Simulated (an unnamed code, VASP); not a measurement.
# ZnGa23O36: VASP beside the unnamed code, part 2 of 2

Aim: how closely do two programs agree when they are given the same cell, functional and k mesh?  The structure shown is the end of the VASP relaxation below.

VASP 6.6.1 and the unnamed code.

So far: The starting structure; VASP: relaxation, PBEsol.

## 3. The unnamed code: single point, PBEsol

Level of this step: the unnamed code beside VASP: Kohn-Sham DFT, plane waves, PBEsol (unnamed code).

The unnamed code runs on its default PAW (the set named soft_2) files.

The same cell, functional, mesh and smearing now go to the unnamed code, which takes its cutoff from its data sets.

input.yaml

```yaml
crystal:
  lattice:
    - [4.77918846, 1.53540418, 5.69890877]
    - [14.33756537, -4.60621255, 17.0967263]
    - [12.34925815, 0.0, 0.01287057]
  atoms:
    - { symbol: Zn, position: [0.34849122, 0.11514164, 0.99437747] }
    - { symbol: Ga, position: [0.34691182, 0.44502551, 0.99949969] }
    - { symbol: Ga, position: [0.84172627, 0.28026983, 0.50032131] }
    - { symbol: Ga, position: [0.33833045, 0.78168429, 0.99949782] }
    - { symbol: Ga, position: [0.84238261, 0.61350298, 0.49992701] }
    - { symbol: Ga, position: [0.84118867, 0.94716087, 0.50016043] }
    - { symbol: Ga, position: [0.15806387, 0.05282565, 0.50096457] }
    - { symbol: Ga, position: [0.15837786, 0.38590407, 0.50192468] }
    - { symbol: Ga, position: [0.66209859, 0.21841687, 0.00172091] }
    - { symbol: Ga, position: [0.15873784, 0.71973814, 0.50047004] }
    - { symbol: Ga, position: [0.65972377, 0.55285203, 0.00031416] }
    - { symbol: Ga, position: [0.65890378, 0.88678751, 0.00128625] }
    - { symbol: Ga, position: [0.10549365, 0.03193937, 0.80850895] }
    - { symbol: Ga, position: [0.09799099, 0.367372, 0.80847853] }
    - { symbol: Ga, position: [0.59993433, 0.20129413, 0.30608839] }
    - { symbol: Ga, position: [0.1006712, 0.69971403, 0.80884408] }
    - { symbol: Ga, position: [0.60324128, 0.53362282, 0.30634687] }
    - { symbol: Ga, position: [0.60455903, 0.8666259, 0.30571612] }
    - { symbol: Ga, position: [0.39601317, 0.13261057, 0.69601138] }
    - { symbol: Ga, position: [0.39847739, 0.46648045, 0.69341723] }
    - { symbol: Ga, position: [0.90121826, 0.29852714, 0.19366116] }
    - { symbol: Ga, position: [0.39754812, 0.79993444, 0.69354376] }
    - { symbol: Ga, position: [0.90059043, 0.632168, 0.1927353] }
    - { symbol: Ga, position: [0.89750716, 0.96680452, 0.19391341] }
    - { symbol: O, position: [0.37388603, 0.12347087, 0.13503796] }
    - { symbol: O, position: [0.37316857, 0.45637526, 0.13266694] }
    - { symbol: O, position: [0.87298401, 0.29177653, 0.62962356] }
    - { symbol: O, position: [0.37139681, 0.79073552, 0.13286782] }
    - { symbol: O, position: [0.87327346, 0.62467248, 0.63002235] }
    - { symbol: O, position: [0.87326421, 0.95807424, 0.62997534] }
    - { symbol: O, position: [0.1269483, 0.04214609, 0.36954923] }
    - { symbol: O, position: [0.1257869, 0.37579245, 0.37102443] }
    - { symbol: O, position: [0.62708499, 0.20890476, 0.86930492] }
    - { symbol: O, position: [0.12862056, 0.70819195, 0.37055289] }
    - { symbol: O, position: [0.62833374, 0.54361865, 0.86749541] }
    - { symbol: O, position: [0.63295882, 0.87467109, 0.86928137] }
    - { symbol: O, position: [0.22007186, 0.07331753, 0.60763454] }
    - { symbol: O, position: [0.21984405, 0.40688314, 0.60756445] }
    - { symbol: O, position: [0.69012135, 0.24764494, 0.10894766] }
    - { symbol: O, position: [0.2203154, 0.73937133, 0.60837199] }
    - { symbol: O, position: [0.72032441, 0.5732563, 0.10727952] }
    - { symbol: O, position: [0.74571841, 0.89621456, 0.10866922] }
    - { symbol: O, position: [0.27545713, 0.09182111, 0.89220985] }
    - { symbol: O, position: [0.2760233, 0.42774823, 0.89183061] }
    - { symbol: O, position: [0.77742849, 0.26049845, 0.39453735] }
    - { symbol: O, position: [0.2858956, 0.75809963, 0.8919789] }
    - { symbol: O, position: [0.781025, 0.59328155, 0.3932359] }
    - { symbol: O, position: [0.78219335, 0.92574676, 0.39443275] }
    - { symbol: O, position: [0.44315921, 0.14795197, 0.38911818] }
    - { symbol: O, position: [0.44485027, 0.48114457, 0.38839722] }
    - { symbol: O, position: [0.92226545, 0.32379188, 0.88024281] }
    - { symbol: O, position: [0.44412382, 0.81425915, 0.38985353] }
    - { symbol: O, position: [0.94466766, 0.6470166, 0.88979532] }
    - { symbol: O, position: [0.97457246, 0.97334444, 0.88035781] }
    - { symbol: O, position: [0.05938165, 0.01736402, 0.11489642] }
    - { symbol: O, position: [0.05272644, 0.35315538, 0.11073453] }
    - { symbol: O, position: [0.55633261, 0.18502939, 0.61129737] }
    - { symbol: O, position: [0.0590159, 0.68409456, 0.11097444] }
    - { symbol: O, position: [0.5546519, 0.5196692, 0.61061881] }
    - { symbol: O, position: [0.55809915, 0.85178028, 0.60984884] }
total_charge: -1
hamiltonian:
  xc: pbesol
  pseudopotentials: { kind: paw }
kpoints:
  mp_grid: { grid: [4, 2, 1] }
scf:
  occupations: { method: gaussian, width: 0.05 }
  n_extra_bands: 19
output:
  forces: true
  eigenvalues: true
  write_density: true
  write_potential: true
  elf: true
  volumetric_format: npy
```

Launch:

```console
$ dft run input.yaml --threads 8 --pin off --max-ram 18432MiB --backend cpu --events-out ev --progress --plain --runs-dir out
```

Numbers of over 12 decimals in the logs are rounded to 6 here.

The program printed:

```text
basis.fft_grid_basis auto: the FFT boxes are laid along the combinations [[1, 0, 0], [-3, 1, 0], [-1, 0, 1]] of the cell's own vectors, 7.594, 9.212 and 9.591 Å long. The dense box has 54×64×72 points. Along the cell's own vectors, as sized, it would have 54×160×90, 3.12 times as many. basis.fft_grid_basis: typed keeps the cell's own vectors: state it where this run's energies or levels are differenced outside the en [...]
scf.n_extra_bands = 19 over 264 filled bands (N_el = 528.0): the run solves 283 bands
Engine: dft, aarch64-unknown-linux-gnu
Pseudopotentials: kind: paw
Pseudopotential: Zn, paw, valence charge 12, recommended cutoff 420 eV (normal), Zn.paw
Pseudopotential: Ga, paw, valence charge 13, recommended cutoff 420 eV (normal), Ga.paw
Pseudopotential: O, paw, valence charge 6, recommended cutoff 420 eV (normal), O.paw
Functional definition: PBEsol
  exchange = pbesol_x
  correlation = pbesol_c
Crystal: 60 atoms, lattice volume = 647.779 Å³
Basis set: ecut = 420 eV, 12649 PW (Γ), FFT grids on a1, −3a1+a2, −a1+a3, exchange–correlation on 108×128×144 points (8 copies of the dense FFT grid, shifted against one another)
Bands: 283, of which v1, the nominal top of the filled ones, is band 264 counted from 1 (263 counted from 0)
Symmetry: 1 space group operations
Space group: P1 (ITA 1), of the structure as read, at distance tolerance 8.7e-5 Å
k-points: 6 of 8 (time reversal used)
Non-local potential: Zn, projectors of the file, l = 0: 2, l = 1: 2, l = 2: 3, l = 3: 1
Non-local potential: Ga, projectors of the file, l = 0: 2, l = 1: 2, l = 2: 3, l = 3: 1
Non-local potential: O, projectors of the file, l = 0: 2, l = 1: 2, l = 2: 1
PAW form: soft (Blöchl's): semilocal exchange-correlation on the pseudo side does not see the compensation charge
PAW frozen core: Zn, regenerated for the run's functional, and the local potential with it (the file was generated under x = pbe(κ = 0.804, μ = 0.219515), c = pbe(β = 0.066725))
PAW frozen core: Ga, regenerated for the run's functional, and the local potential with it (the file was generated under x = pbe(κ = 0.804, μ = 0.219515), c = pbe(β = 0.066725))
PAW frozen core: O, regenerated for the run's functional, and the local potential with it (the file was generated under x = pbe(κ = 0.804, μ = 0.219515), c = pbe(β = 0.066725))
PAW one-centre angular grid: Zn, 590 points (default); XC on 64 Gauss nodes
PAW one-centre angular grid: Ga, 590 points (default); XC on 64 Gauss nodes
PAW one-centre angular grid: O, 110 points (default); XC on 64 Gauss nodes
Initial density: superposition of atomic densities (neutral atoms scaled as one to the charged cell's electrons: chi_scale 0, normalization atom), corrected by the library's trained network
Initial wavefunctions: pseudopotential atomic-orbital guess
Functional: x = pbesol(κ = 0.804, μ = 0.123457), c = pbesol(β = 0.046)
SCF iter   1: F=—  HF=-109578.106573 eV  |F-HF|=—  |Δ(HF+E_count)|=         —  Δρ=2.06e-2  dr2=1.84e0  ethr=1.77e-3  ⟨swp⟩=5.5  Hψ=6162  notcnv=0  defer=15
preconditioner: auto → Resta (q_TF=auto, 2.637 Å⁻¹)  ε∞=6.2  [insulator: Δε(μ)=1.618 eV  Ē_g=14.707 eV  σ=0.050 eV  W_gap=1.00  n_scr=202 (ndim 8)  ℏωp=33.5 eV  f_vac=0.016  D(μ)=0.00/eV (n_scr^D=0)  ε∞_Penn≈6.2]
SCF iter   2: F=—  HF=-109577.529467 eV  |F-HF|=—  |Δ(HF+E_count)|=   5.77e-1  Δρ=4.02e-3  dr2=7.80e-2  ethr=3.48e-4  ⟨swp⟩=3.0  Hψ=3730  notcnv=0  defer=80
SCF iter   3: F=—  HF=-109577.509928 eV  |F-HF|=—  |Δ(HF+E_count)|=   1.95e-2  Δρ=1.91e-3  dr2=2.24e-2  ethr=1.48e-5  ⟨swp⟩=2.0  Hψ=2986  notcnv=0  defer=80
SCF iter   4: F=—  HF=-109577.507118 eV  |F-HF|=—  |Δ(HF+E_count)|=   2.81e-3  Δρ=7.18e-4  dr2=2.30e-3  ethr=4.24e-6  ⟨swp⟩=2.0  Hψ=2986  notcnv=0  defer=80
SCF iter   5: F=—  HF=-109577.507079 eV  |F-HF|=—  |Δ(HF+E_count)|=   3.84e-5  Δρ=3.78e-4  dr2=6.16e-4  ethr=4.36e-7  ⟨swp⟩=3.0  Hψ=3862  notcnv=0  defer=80
SCF iter   6: F=—  HF=-109577.506990 eV  |F-HF|=—  |Δ(HF+E_count)|=   8.86e-5  Δρ=1.47e-4  dr2=1.22e-4  ethr=1.17e-7  ⟨swp⟩=2.0  Hψ=2235  notcnv=0  defer=80
SCF iter   7: F=—  HF=-109577.506993 eV  |F-HF|=—  |Δ(HF+E_count)|=   2.29e-6  Δρ=4.96e-5  dr2=1.47e-5  ethr=2.32e-8  ⟨swp⟩=2.0  Hψ=3159  notcnv=0  defer=80
SCF iter   8: F=—  HF=-109577.506667 eV  |F-HF|=—  |Δ(HF+E_count)|=   3.26e-4  Δρ=9.28e-6  dr2=6.84e-7  ethr=2.78e-9  ⟨swp⟩=2.0  Hψ=2995  notcnv=0  defer=80
SCF iter   9: F=—  HF=-109577.506667 eV  |F-HF|=—  |Δ(HF+E_count)|=   3.77e-7  Δρ=5.28e-6  dr2=1.51e-7  ethr=1.89e-11  ⟨swp⟩=13.3  Hψ=12765  notcnv=0
SCF iter  10: F=-109577.506667 eV  HF=-109577.506667 eV  |F-HF|=2.74e-9  |Δ(HF+E_count)|=   2.15e-8  Δρ=2.03e-6  dr2=2.16e-8  ethr=1.89e-11  ⟨swp⟩=7.0  Hψ=11031  notcnv=0
SCF 1 converged in 10 iterations: F = -109577.506667 eV  dr2 = 2.16e-8
  greatest PAW one-centre occupation: 0.998 electrons in one spin orbital (limit 2), on the Ga atom at site 11 (counted from 0), in its partial waves of l = 2
SCF converged after 10 iterations
Free energy (F): -109577.506667 eV
Harris-Foulkes:  -109577.506667 eV  (|F-HF|=2.74e-9)
Internal energy: -109577.506667 eV  (E = F + TS)
E sigma→0 (E₀):  -109577.506667 eV
Fermi energy:    8.771970 eV
--- Per-component energies (eV) ---
  E_band       = -769.992343
  E_kinetic    = 9097.343571
  E_local      = -55019.599857  (includes V_loc(G=0)·N_el)
  E_nonlocal   = 12345.148103
  E_hartree    = 24512.690319
  E_xc         = -4297.061873
  E_vxc        = -4715.647747  (∫ρ·V_xc dr)
  E_paw        = -52329.491090  (= ΣΔE_a)
  E_vpaw       = -11502.692933  (= ΣTr[D̂ρ^β])
  E_aug_tail   = 0.085420  (compensation charges beyond the density's cutoff)
  E_ewald      = -43908.537471
  E_core_change = 21.916210  (= ΣΔE_core)
  E_smearing   = -0.000000  (= −TS)
  E_closure    = -0.000000  (closes the sum)
  E_deformation_potential = -16.573947  (in the stress; not in F)
  Σ components = -109577.506667   (vs F -109577.506667, Δ=0.00e0)
--- Forces (eV/Å), atoms counted from 1 ---
  atom   1  Zn     0.00489731    -0.00411974     0.02032954
  atom   2  Ga     0.01977988     0.09058020     0.18927195
  atom   3  Ga     0.02277946    -0.00213266     0.18158281
  atom   4  Ga     0.01750224    -0.08750290     0.18081861
  atom   5  Ga     0.04713112    -0.01465169     0.19517870
  atom   6  Ga     0.05356679     0.00131582     0.19671892
  atom   7  Ga    -0.05298138    -0.00967813    -0.20337709
  atom   8  Ga    -0.05120719     0.01140901    -0.19890394
  atom   9  Ga    -0.00001044     0.04626001    -0.12000627
  atom  10  Ga    -0.05505411     0.01037552    -0.19599268
  atom  11  Ga    -0.05403912    -0.00405857    -0.20207580
  atom  12  Ga     0.03053551    -0.04495537    -0.11820672
  atom  13  Ga     0.06585808     0.00881527    -0.13602966
  atom  14  Ga     0.06756594    -0.02347366    -0.13434946
  atom  15  Ga     0.04396730     0.00135930     0.01303057
  atom  16  Ga     0.12677428     0.00689407    -0.04875922
  atom  17  Ga     0.11161456    -0.01268752    -0.02278956
  atom  18  Ga     0.04630966     0.00706440    -0.00135650
  atom  19  Ga    -0.06224613     0.01582195     0.01809155
  atom  20  Ga    -0.07260755     0.00935233     0.03196723
  atom  21  Ga    -0.16375697     0.07938595     0.06032689
  atom  22  Ga    -0.09262069     0.00315466     0.04908879
  atom  23  Ga    -0.10847372    -0.01003380     0.07574109
  atom  24  Ga    -0.15768509    -0.07458591     0.06156931
[...]
atom  53  O      0.23486571    -0.00957628     0.27751688
  atom  54  O      0.25231504     0.15123380     0.36692850
  atom  55  O     -0.22367586    -0.00036523    -0.27001358
  atom  56  O     -0.20999920    -0.02537710    -0.26426221
  atom  57  O     -0.19278680    -0.00296521    -0.23761143
  atom  58  O     -0.21775512     0.01499289    -0.27209983
  atom  59  O     -0.21812608    -0.01119621    -0.24701899
  atom  60  O     -0.21001180     0.00984291    -0.25643602
  max |Σ_I F_I| component: 3.93e-6 eV/Å
--- Band table (eV; the first three rows and the last of 6) ---
  k-point 0: bands = [... 260 lower, 7.5597, 7.6666, 7.7921, 7.8905, 9.6432, 12.4322, 12.5075, 12.8692, ... 15 higher]
  k-point 1: bands = [... 260 lower, 7.5634, 7.6695, 7.8108, 7.8378, 10.9913, 11.0448, 12.8766, 12.9216, ... 15 higher]
  k-point 2: bands = [... 260 lower, 7.5260, 7.6022, 7.7745, 7.8653, 11.1074, 12.0344, 12.0822, 12.5676, ... 15 higher]
  k-point 5: bands = [... 260 lower, 7.4372, 7.5606, 7.7727, 7.9007, 11.8360, 12.0013, 12.0789, 12.1539, ... 15 higher]
```

Run time: 63 s. Hardware: 8 threads of Arm Neoverse N1, shared host; peak memory 4.1 GiB.

The column dr2 measures how far the density is from self-consistency, as an energy; F and HF (Harris–Foulkes) agree once it is small.

## 4. Comparison

Known differences besides the PAW data sets themselves: the data sets hold 528 valence electrons in the unnamed code (default PAW (the set named soft_2) files) and 298 in VASP; the cutoff is 420 eV in the unnamed code and 400 eV in VASP (PREC = Normal, projectors in real space); the unnamed code makes its cores anew for this functional, VASP keeps those of its PBE data sets; VASP leaves aspherical gradient terms in its spheres out (LASPH is not set), the unnamed code keeps them. Total energies have different zeros and are not compared.

The two programs side by side:

```csv
quantity,unnamed code,VASP,difference
gap on the k mesh (eV),1.742,1.739,+0.004
```

At this near-relaxed geometry the largest component of a force difference is 572 meV/Å.

## 5. What moves the difference

The difference is large enough to ask for its cause, so further runs change the set-up of one program at a time, as the table lists.

```csv
run,r.m.s. force difference (meV/Å)
as above,166
"cores kept as stored, as VASP does, whose cores stay as stored",164
norm-conserving potentials (cutoff 1143 eV),168
```

Wall times of the further runs, in the table's order: the unnamed code 57 s and the unnamed code 2.8 min, on 8 threads of Arm Neoverse N1, shared host.

## 6. Results

| Quantity | Value |
| --- | --- |
| r.m.s. force difference (single point, PBEsol) | 166 meV/Å |

**Reading.** The r.m.s. force difference is 166 meV/Å (single point, PBEsol), beyond the 12 meV/Å picked in this series as the mark of a large difference. For single point, PBEsol: no further run halves the r.m.s. force difference; only the unnamed code's side was varied. 1 further run on this material is not shown. How closely two codes agree says nothing of how well the functional describes the real material.

[Lines on the potential files, build, host, timing and source positions are cut from VASP's logs without a mark.]

[Logs are printed without paths, hosts, clocks, repeated set-up lines and the standing remarks that a program may print on its own settings, such as how far it seeks lower states.]

[Hosts, paths, dates, database ids (printed as entryN), source tags and the programs' standing remarks are cut or masked in the printed files.]
